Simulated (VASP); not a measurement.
# Hf8ClO16 (a cell with a defect) in VASP: further runs

The runs below take Hf8ClO16 (a cell with a defect) through single point, with PBE.

Everything below comes from runs of VASP 6.6.1. Logs are shortened: lines on timing, memory, paths and dates and some standing lists are left out, and cuts for length are marked.

## (1) The cell of the first run

The cell holds a defect, 25 atoms: a = 7.471 Å, b = 6.784 Å, c = 7.336 Å, α = 63.75°, β = 65.72°, γ = 61.72°.

## (2) Single point, PBE

File INCAR:

```
SYSTEM = Hf8ClO16
PREC = Accurate ; ENCUT = 520
EDIFF = 1E-6 ; ISMEAR = 0
SIGMA = 0.01 ; LREAL = .FALSE.
LASPH = .TRUE. ; NELM = 120
ALGO = Normal ; ISIF = 2
LWAVE = .FALSE. ; LCHARG = .TRUE.
GGA = PE ; LELF = .TRUE.
LVHAR = .TRUE. ; NELECT = 184.0
NBANDS = 110 ; GGA_COMPAT = .FALSE.
```

File KPOINTS:

```
Automatic mesh
0
Gamma
  1 1 1
  0.25 0.25 0.25
```

File POSCAR:

```
Hf8ClO16
1.0
   -0.8929106200      5.2124939800      5.2775973300
    4.2687115500      0.0000000000      5.2725637200
    5.1616221700      5.2124939800     -0.0050336100
Hf O Cl
8 16 1
Direct
    0.4535200419      0.2962589589     -0.0289043702
    0.9496647000      0.7421898547      0.5338349927
   -0.0236221829      0.7864502105      0.9820707972
    0.5260274002      0.2688401955      0.4314513190
    0.0689926383      0.1994883885      0.5205760817
    0.5483910592      0.7579641164      0.9661104092
    0.5443642346      0.7182387430      0.5105591417
    0.9922725837      0.2475268481      0.0522401712
    0.1184397314      0.8390413716      0.6280677292
    0.6347039362      0.3445068181      0.0983841611
    0.1202317366      0.4231955491      0.1253266561
    0.6252559440      0.9222191087      0.6327354771
    0.4024300852      0.6654516039      0.8398825055
    0.8923135924      0.1437566659      0.3736990821
    0.3880702106      0.0825915243      0.3669213572
    0.8860224968      0.5897568632      0.8740018753
    0.3147679920      0.0922872460     -0.0250964316
    0.8222582831      0.4896011028      0.5831215802
    0.0275102226      0.0964552069      0.8446323402
    0.5860101412      0.6096424857      0.2735477465
    0.2034993883      0.4027017144      0.5397588324
    0.6903951701      0.9869971625      0.9354034576
    0.4964686619      0.3874097144      0.6570149120
    0.8124904662      0.8450441964      0.2740005182
    0.2034584663      0.7452523505      0.1970866585
```

Potentials or basis: VASP PAW PBE potentials, release 64 (Hf_pv, O, Cl).

Launch:

```
$ cat potpaw_PBE.64/Hf_pv/POTCAR potpaw_PBE.64/O/POTCAR potpaw_PBE.64/Cl/POTCAR > POTCAR
$ mpirun -np 1 vasp_std > vasp.out
```

OUTCAR:

```text
SYSTEM = Hf8ClO16
   PREC = Accurate
   ENCUT = 520
   EDIFF = 1E-6
   ISMEAR = 0
   LREAL = .FALSE.
   LASPH = .TRUE.
   NELM = 120
   ISIF = 2
   GGA = PE
   NELECT = 184.0

 ion  position               nearest neighbor table
   1  0.454  0.296  0.971-  23 2.03  22 2.05  17 2.07  10 2.13  13 2.15  11 2.18  15 2.56   7 3.39
                             6 3.39   8 3.40   6 3.51   3 3.54   4 3.55   3 3.80   4 3.85   5 3.85
   2  0.950  0.742  0.534-   9 2.10  12 2.10  18 2.17  16 2.17  21 2.18  24 2.22  14 2.34  25 2.42
                             7 3.18   6 3.35   5 3.39   4 3.49   3 3.52   5 3.57   8 3.71   8 3.81
   3  0.976  0.786  0.982-  22 1.99  19 2.04  24 2.09  11 2.11  16 2.26   9 2.30  25 2.61  13 2.73
                             6 3.35   5 3.36   8 3.41   8 3.45   2 3.52   1 3.54   1 3.80   2 3.85
   4  0.526  0.269  0.431-  23 2.04  21 2.06  12 2.11  10 2.13  15 2.25  20 2.25  14 2.36  25 3.21
                             7 3.42   5 3.42   8 3.44   7 3.46   2 3.49   1 3.55   6 3.57   1 3.85
   5  0.069  0.199  0.521-  18 2.04  19 2.09  15 2.09   9 2.10  21 2.13  14 2.25  11 2.57   3 3.36
                             2 3.39   4 3.42   7 3.51   8 3.56   2 3.57   7 3.83   8 3.84   1 3.85
   6  0.548  0.758  0.966-  20 2.10  13 2.11  17 2.12  12 2.14  22 2.16  16 2.16  10 2.37  25 2.45
                             3 3.35   2 3.35   1 3.39   7 3.48   8 3.51   1 3.51   4 3.57   7 3.87
   7  0.544  0.718  0.511-  18 2.03  20 2.03  15 2.13  13 2.14  23 2.15  24 2.28  12 2.33   9 2.73
                             2 3.18   1 3.39   4 3.42   4 3.46   6 3.48   5 3.51   5 3.83   6 3.87
   8  0.992  0.248  0.052-  16 2.04  14 2.05  19 2.06  17 2.06  11 2.17  10 2.34  25 2.88   1 3.40
                             3 3.41   4 3.44   3 3.45   6 3.51   5 3.56   2 3.71   2 3.81   5 3.84
   9  0.118  0.839  0.628-   2 2.10   5 2.10   3 2.30   7 2.73
  10  0.635  0.345  0.098-   1 2.13   4 2.13   8 2.34   6 2.37
  11  0.120  0.423  0.125-   3 2.11   8 2.17   1 2.18   5 2.57
  12  0.625  0.922  0.633-   2 2.10   4 2.11   6 2.14   7 2.33
  13  0.402  0.665  0.840-   6 2.11   7 2.14   1 2.15   3 2.73
  14  0.892  0.144  0.374-   8 2.05   5 2.25   2 2.34   4 2.36
  15  0.388  0.083  0.367-   5 2.09   7 2.13   4 2.25   1 2.56
  16  0.886  0.590  0.874-   8 2.04   6 2.16   2 2.17   3 2.26
  17  0.315  0.092  0.975-   8 2.06   1 2.07   6 2.12
  18  0.822  0.490  0.583-   7 2.03   5 2.04   2 2.17
  19  0.028  0.096  0.845-   3 2.04   8 2.06   5 2.09
  20  0.586  0.610  0.274-   7 2.03   6 2.10   4 2.25
  21  0.203  0.403  0.540-   4 2.06   5 2.13   2 2.18
  22  0.690  0.987  0.935-   3 1.99   1 2.05   6 2.16
  23  0.496  0.387  0.657-   1 2.03   4 2.04   7 2.15
  24  0.812  0.845  0.274-   3 2.09   2 2.22   7 2.28
  25  0.203  0.745  0.197-   2 2.42   6 2.45   3 2.61   8 2.88   4 3.21

  LATTYP: Found a base centered monoclinic cell.
 ALAT       =    10.3232492488
 B/A-ratio  =     1.0098552993
 C/A-ratio  =     0.6571515129
 COS(beta)  =    -0.6284796796

  Lattice vectors:

 A1 = (  -5.1616221700,   5.2124939800,   0.0050336100)
 A2 = (  -5.1616221700,  -5.2124939800,   0.0050336100)
 A3 = (   4.2687115500,   0.0000000000,   5.2725637200)

Analysis of symmetry for initial positions (statically):
=====================================================================
 Subroutine PRICEL returns:
 Original cell was already a primitive cell.

 Routine SETGRP: Setting up the symmetry group for a
 base centered monoclinic supercell.

 Subroutine GETGRP returns: Found  1 space group operations
 (whereof  1 operations were pure point group operations)
 out of a pool of  4 trial point group operations.

The static configuration has the point symmetry C_1 .

Analysis of symmetry for dynamics (positions and initial velocities):
=====================================================================
 Subroutine PRICEL returns:
 Original cell was already a primitive cell.

 Routine SETGRP: Setting up the symmetry group for a
 base centered monoclinic supercell.

 Subroutine GETGRP returns: Found  1 space group operations
 (whereof  1 operations were pure point group operations)
 out of a pool of  4 trial point group operations.

The dynamic configuration has the point symmetry C_1 .

 Subroutine INISYM returns: Found  1 space group operations
 (whereof  1 operations are pure point group operations),
 and found     1 'primitive' translations

----------------------------------------------------------------------------------------

                                     Primitive cell

  volume of cell :     283.9399

  direct lattice vectors                    reciprocal lattice vectors
    -0.892910620  5.212493980  5.277597330    -0.096792351  0.095923372  0.078363895
     4.268711550  0.000000000  5.272563720     0.096977163 -0.095923372  0.111147536
     5.161622170  5.212493980 -0.005033610     0.096792351  0.095923372 -0.078363895

  length of vectors
     7.471306207  6.783938862  7.335697803     0.157197177  0.175953511  0.157197177

  position of ions in fractional coordinates (direct lattice)
     0.453520042  0.296258959  0.971095630
     0.949664700  0.742189855  0.533834993
     0.976377817  0.786450211  0.982070797
     0.526027400  0.268840195  0.431451319
     0.068992638  0.199488389  0.520576082
     0.548391059  0.757964116  0.966110409
[... 17 lines left out ...]
     0.812490466  0.845044196  0.274000518
     0.203458466  0.745252351  0.197086658

  ion indices of the primitive-cell ions
   primitive index   ion index
                 1           1
                 2           2
                 3           3
                 4           4
                 5           5
                 6           6
[... 17 lines left out ...]
                24          24
                25          25

----------------------------------------------------------------------------------------

 KPOINTS: Automatic mesh

Automatic generation of k-mesh.
 Grid dimensions read from file:
 generate k-points for:    1    1    1

 Generating k-lattice:

  Cartesian coordinates                     Fractional coordinates (reciprocal lattice)
    -0.096792351  0.095923372  0.078363895     1.000000000  0.000000000  0.000000000
     0.096977163 -0.095923372  0.111147536     0.000000000  1.000000000 -0.000000000
     0.096792351  0.095923372 -0.078363895     0.000000000 -0.000000000  1.000000000

  Length of vectors
     0.157197177  0.175953511  0.157197177

  Shift w.r.t. Gamma in fractional coordinates (k-lattice)
     0.250000000  0.250000000  0.250000000

 Subroutine IBZKPT returns following result:
 ===========================================

 Found      2 irreducible k-points:

 Following reciprocal coordinates:
            Coordinates               Weight
  0.250000  0.250000  0.250000      2.000000
 -0.000000 -0.250000 -0.000000      2.000000
   k-points           NKPTS =      2   k-points in BZ     NKDIM =      2   number of bands    NBANDS=    110
   number of dos      NEDOS =    301   number of ions     NIONS =     25
   total plane-waves  NPLWV = 156800
   dimension x,y,z NGX =    56 NGY =   50 NGZ =   56
   dimension x,y,z NGXF=   112 NGYF=  100 NGZF=  112
   ions per type =               8  16   1
   NGX,Y,Z   is equivalent  to a cutoff of  12.46, 12.25, 12.69 a.u.
   NGXF,Y,Z  is equivalent  to a cutoff of  24.92, 24.51, 25.38 a.u.
 SYSTEM =  Hf8ClO16
   PREC   = accura    normal or accurate (medium, high low for compatibility)
   ISTART =      0    job   : 0-new  1-cont  2-samecut
   ICHARG =      2    charge: 1-file 2-atom 10-const
   ISPIN  =      1    spin polarized calculation?
   LNONCOLLINEAR =      F non collinear calculations
   LSORBIT =      F    spin-orbit coupling
   LASPH  =      T    aspherical Exc in radial PAW
   ENCUT  =  520.0 eV  38.22 Ry    6.18 a.u.  13.89 12.61 13.64*2*pi/ulx,y,z
   NELM   =    120;   NELMIN=  2; NELMDL= -5     # of ELM steps
   EDIFF  = 0.1E-05   stopping-criterion for ELM
   LREAL  =      F    real-space projection
   EDIFFG = 0.1E-04   stopping-criterion for IOM
   NSW    =      0    number of steps for IOM
   IBRION =     -1    ionic relax: 0-MD 1-quasi-New 2-CG
   NFREE  =      0    steps in history (QN), initial steepest desc. (CG)
   ISIF   =      2    stress and relaxation
   ISYM   =      2    0-nonsym 1-usesym 2-fastsym
   POTIM  = 0.5000    time-step for ionic-motion
   TEBEG  =    0.0;   TEEND  =   0.0 temperature during run
   PSTRESS=    0.0 pullay stress
   NELECT =     184.0000    total number of electrons
   NUPDOWN=      -1.0000    fix difference up-down
   EMIN   =  10.00;   EMAX   =-10.00  energy-range for DOS
   EFERMI =   0.00;   METHOD = LEGACY
   ISMEAR =     0;   SIGMA  =   0.01  broadening in eV -4-tet -1-fermi 0-gaus
   EFERMI_NEDOS =   21; number of points for ismear=-14 and -15
   IALGO  =     38    algorithm
   IMIX   =      4    mixing-type and parameters
     AMIX     =   0.40;   BMIX     =  1.00
     AMIX_MAG =   1.60;   BMIX_MAG =  1.00
  volume/ion in A,a.u.               =      11.36        76.64
  Fermi-wavevector in a.u.,A,eV,Ry     =   1.416681  2.677138 27.306679  2.006984
  Thomas-Fermi vector in A             =   2.537990
   LORBIT       =      0    0 simple, 1 ext, 2 COOP (PROOUT), +10 PAW based schemes
   GGA     = PE    functional components
   LHFCALC =     F    Hartree Fock is set to
   AEXX    =    0.0000 exact exchange contribution
   IVDW    =     0    specifies the selected vdW correction
   LEPSILON=     F    determine dielectric tensor
   LRPA    =     F    only Hartree local field effects (RPA)
 non-spin polarized calculation
 Gauss-broadening in eV      SIGMA  =   0.01
  energy-cutoff  :      520.00
  volume of cell :      283.94
 maximum number of plane-waves:      7636
 NGX is ok and might be reduce to    56
   NGX = 27   NGY = 25   NGZ = 27

 number of electron     183.9999999 magnetization

 Free energy of the ion-electron system (eV)
  ---------------------------------------------------
  ext. energy  EPLUGINS =         0.00000000
  ---------------------------------------------------
  free energy    TOTEN  =      -236.99298986 eV

  energy without entropy =     -236.99298986  energy(sigma->0) =     -236.99298986

 E-fermi :   4.0537     XC(G=0): -11.6648

 val. band max:        3.9956355288   @ k =  -0.0000  -0.2500  -0.0000
 cond. band min:       7.9937361379   @ k =  -0.0000  -0.2500  -0.0000
 fundamental gap:      3.9981006091
 Fermi energy:         4.0536755657

 k-point     1 :       0.2500    0.2500    0.2500
  band No.  band energies     occupation
      1     -26.2797      2.00000
      2     -26.1314      2.00000
      3     -26.1221      2.00000
      4     -26.0860      2.00000
      5     -26.0016      2.00000
      6     -25.9755      2.00000
[... 96 lines left out ...]
    103       9.3972      0.00000
    104       9.4360      0.00000

 k-point     2 :      -0.0000   -0.2500   -0.0000
  band No.  band energies     occupation
      1     -26.2696      2.00000
      2     -26.1336      2.00000
      3     -26.1267      2.00000
      4     -26.0839      2.00000
      5     -26.0029      2.00000
      6     -25.9784      2.00000
[... 96 lines left out ...]
    103       9.4276      0.00000
    104       9.4776      0.00000
 [bands above 104 left out]

------------------------ aborting loop because EDIFF is reached ----------------------------------------

  FORCE on cell =-STRESS in cart. coord.  units (eV):
  Direction    XX          YY          ZZ          XY          YZ          ZX
  --------------------------------------------------------------------------------------
  -------------------------------------------------------------------------------------
  Total       13.5050910     21.7768041     21.7125645     -1.2220071      0.6968544     -0.5054704
  in kB       76.2046958    122.8791970    122.5167140     -6.8953760      3.9321157     -2.8521996
  external PRESSURE =     107.2002023 kB  Pullay stress =       0.0000000 kB

 VOLUME and BASIS-vectors are now :
 -----------------------------------------------------------------------------
  energy-cutoff  :      520.00
  volume of cell :      283.94
      direct lattice vectors                 reciprocal lattice vectors
    -0.892910620  5.212493980  5.277597330    -0.096792351  0.095923372  0.078363895
     4.268711550  0.000000000  5.272563720     0.096977163 -0.095923372  0.111147536
     5.161622170  5.212493980 -0.005033610     0.096792351  0.095923372 -0.078363895

 POSITION                                       TOTAL-FORCE (eV/Angst)
 -----------------------------------------------------------------------------------
      5.87212      7.42580      3.95065        -0.022009     -0.118348      0.115712
      5.07568      7.73273      8.92250        -0.080410     -0.020667     -0.184558
      7.55439     10.20840      9.29459         0.103154     -0.105229     -0.096147
      2.90489      4.99085      4.19147         0.031909      0.035141      0.111762
      3.47697      3.07312      1.41331        -0.035292      0.116117     -0.070960
      7.73256      7.89433      6.88574         0.019395      0.039356      0.061904
[... 17 lines left out ...]
      4.29606      5.66333      8.74217         0.029481      0.145748      0.041740
      4.01688      2.08784      5.00217        -0.014532     -0.035892      0.011700
 -----------------------------------------------------------------------------------
    total drift:                               -0.000583      0.000214      0.000935

  FREE ENERGIE OF THE ION-ELECTRON SYSTEM (eV)
  ---------------------------------------------------
  free  energy   TOTEN  =      -236.9929898630 eV

  energy  without entropy=     -236.9929898630  energy(sigma->0) =     -236.99298986
```

It took 1.9 min on 1 thread of Intel Xeon Platinum 8488C (Sapphire Rapids), shared host; peak memory 0.4 GiB.

Results:

```yaml
Free_energy: -236.9930 eV
Largest_force: 0.218 eV/Å
```

Forces on the atoms (eV/Å):
```
Hf  -0.022 -0.118  0.116
Hf  -0.080 -0.021 -0.185
Hf   0.103 -0.105 -0.096
Hf   0.032  0.035  0.112
Hf  -0.035  0.116 -0.071
Hf   0.019  0.039  0.062
Hf  -0.175  0.059 -0.032
Hf  -0.078 -0.003 -0.084
O    0.008 -0.078  0.083
O    0.040 -0.008 -0.091
O   -0.026 -0.038 -0.004
O   -0.071 -0.040 -0.007
O   -0.032  0.080  0.061
O    0.015 -0.045  0.064
O    0.042 -0.001 -0.004
O    0.068  0.005  0.021
O   -0.004  0.055  0.029
O    0.061  0.030  0.071
O    0.093 -0.023  0.094
O    0.194 -0.095  0.032
O   -0.066 -0.065 -0.084
O   -0.085  0.004 -0.114
O   -0.015  0.107 -0.026
O    0.029  0.146  0.042
Cl  -0.015 -0.036  0.012
```

Levels at points of the mesh, in eV from the Fermi level:
| k point | band 89 | band 90 | band 91 | band 92 | band 93 | band 94 | band 95 | band 96 |
| --- | --- | --- | --- | --- | --- | --- | --- | --- |
| (0.25, 0.25, 0.25) | -0.75 | -0.65 | -0.44 | -0.13 | 4.03 | 4.14 | 4.19 | 4.49 |

Caveat: the k points lie up to 1.11 Å⁻¹ apart; the cell carries a net charge on a neutralising background, which shifts energy and pressure; the cell is charged against a uniform background, so pressure and absolute levels hang on convention; spin-orbit coupling is left out, which moves the levels of the heavy elements.

## (3) Single point, PBE

File INCAR:

```
SYSTEM = Hf8ClO16
  PREC = Accurate
  ENCUT = 520
  EDIFF = 1E-6
  ISMEAR = 0
  SIGMA = 0.01
  LREAL = .FALSE.
  LASPH = .TRUE.
  NELM = 120
  ALGO = Normal
  ISIF = 2
  LWAVE = .FALSE.
  LCHARG = .FALSE.
  GGA = PE
  NBANDS = 110
  NELECT = 184.0
  GGA_COMPAT = .FALSE.
```

KPOINTS is that of step 2.

Edit POSCAR of step 2 so:

```diff
@@ -2,5 +2,5 @@
 1.0
-   -0.8929106200      5.2124939800      5.2775973300
-    4.2687115500      0.0000000000      5.2725637200
-    5.1616221700      5.2124939800     -0.0050336100
+   -0.8929106187      5.2124939765      5.2775973300
+    4.2687115496      0.0000000000      5.2725637241
+    5.1616221682      5.2124939765     -0.0050336059
 Hf O Cl
```

Potentials or basis: VASP PAW PBE potentials, release 64 (Hf_pv, O, Cl).

Launch:

```
$ cat potpaw_PBE.64/Hf_pv/POTCAR potpaw_PBE.64/O/POTCAR potpaw_PBE.64/Cl/POTCAR > POTCAR
$ mpirun -np 1 vasp_std > vasp.out
```

It took 1.8 min on 1 thread of Intel Xeon Platinum 8488C (Sapphire Rapids), shared host; peak memory 0.4 GiB.

The run converged. Its results:

```
Free energy   : -236.9930 eV
Largest force : 0.218 eV/Å
```

Forces in eV/Å, atoms in the order of the input:
```
Hf  -0.022 -0.118  0.116
Hf  -0.080 -0.021 -0.185
Hf   0.103 -0.105 -0.096
Hf   0.032  0.035  0.112
Hf  -0.035  0.116 -0.071
Hf   0.019  0.039  0.062
Hf  -0.175  0.059 -0.032
Hf  -0.078 -0.003 -0.084
O    0.008 -0.078  0.083
O    0.040 -0.008 -0.091
O   -0.026 -0.038 -0.004
O   -0.071 -0.040 -0.007
O   -0.032  0.080  0.061
O    0.015 -0.045  0.064
O    0.042 -0.001 -0.004
O    0.068  0.005  0.021
O   -0.004  0.055  0.029
O    0.061  0.030  0.071
O    0.093 -0.023  0.094
O    0.194 -0.095  0.032
O   -0.066 -0.065 -0.084
O   -0.085  0.004 -0.114
O   -0.015  0.107 -0.026
O    0.029  0.146  0.042
Cl  -0.015 -0.036  0.012
```

Levels at points of the mesh, in eV from the Fermi level:
```csv
k point,band 88,band 89,band 90,band 91,band 92,band 93,band 94,band 95,band 96,band 97
"(0.25, 0.25, 0.25)",-0.97,-0.75,-0.65,-0.44,-0.13,4.03,4.14,4.19,4.49,4.62
```

Caveat: the k points lie up to 1.11 Å⁻¹ apart; the cell carries a net charge on a neutralising background, which shifts energy and pressure; the cell is charged against a uniform background, so pressure and absolute levels hang on convention; spin-orbit coupling is left out, which moves the levels of the heavy elements.

(Continued in part 2 of 2.)
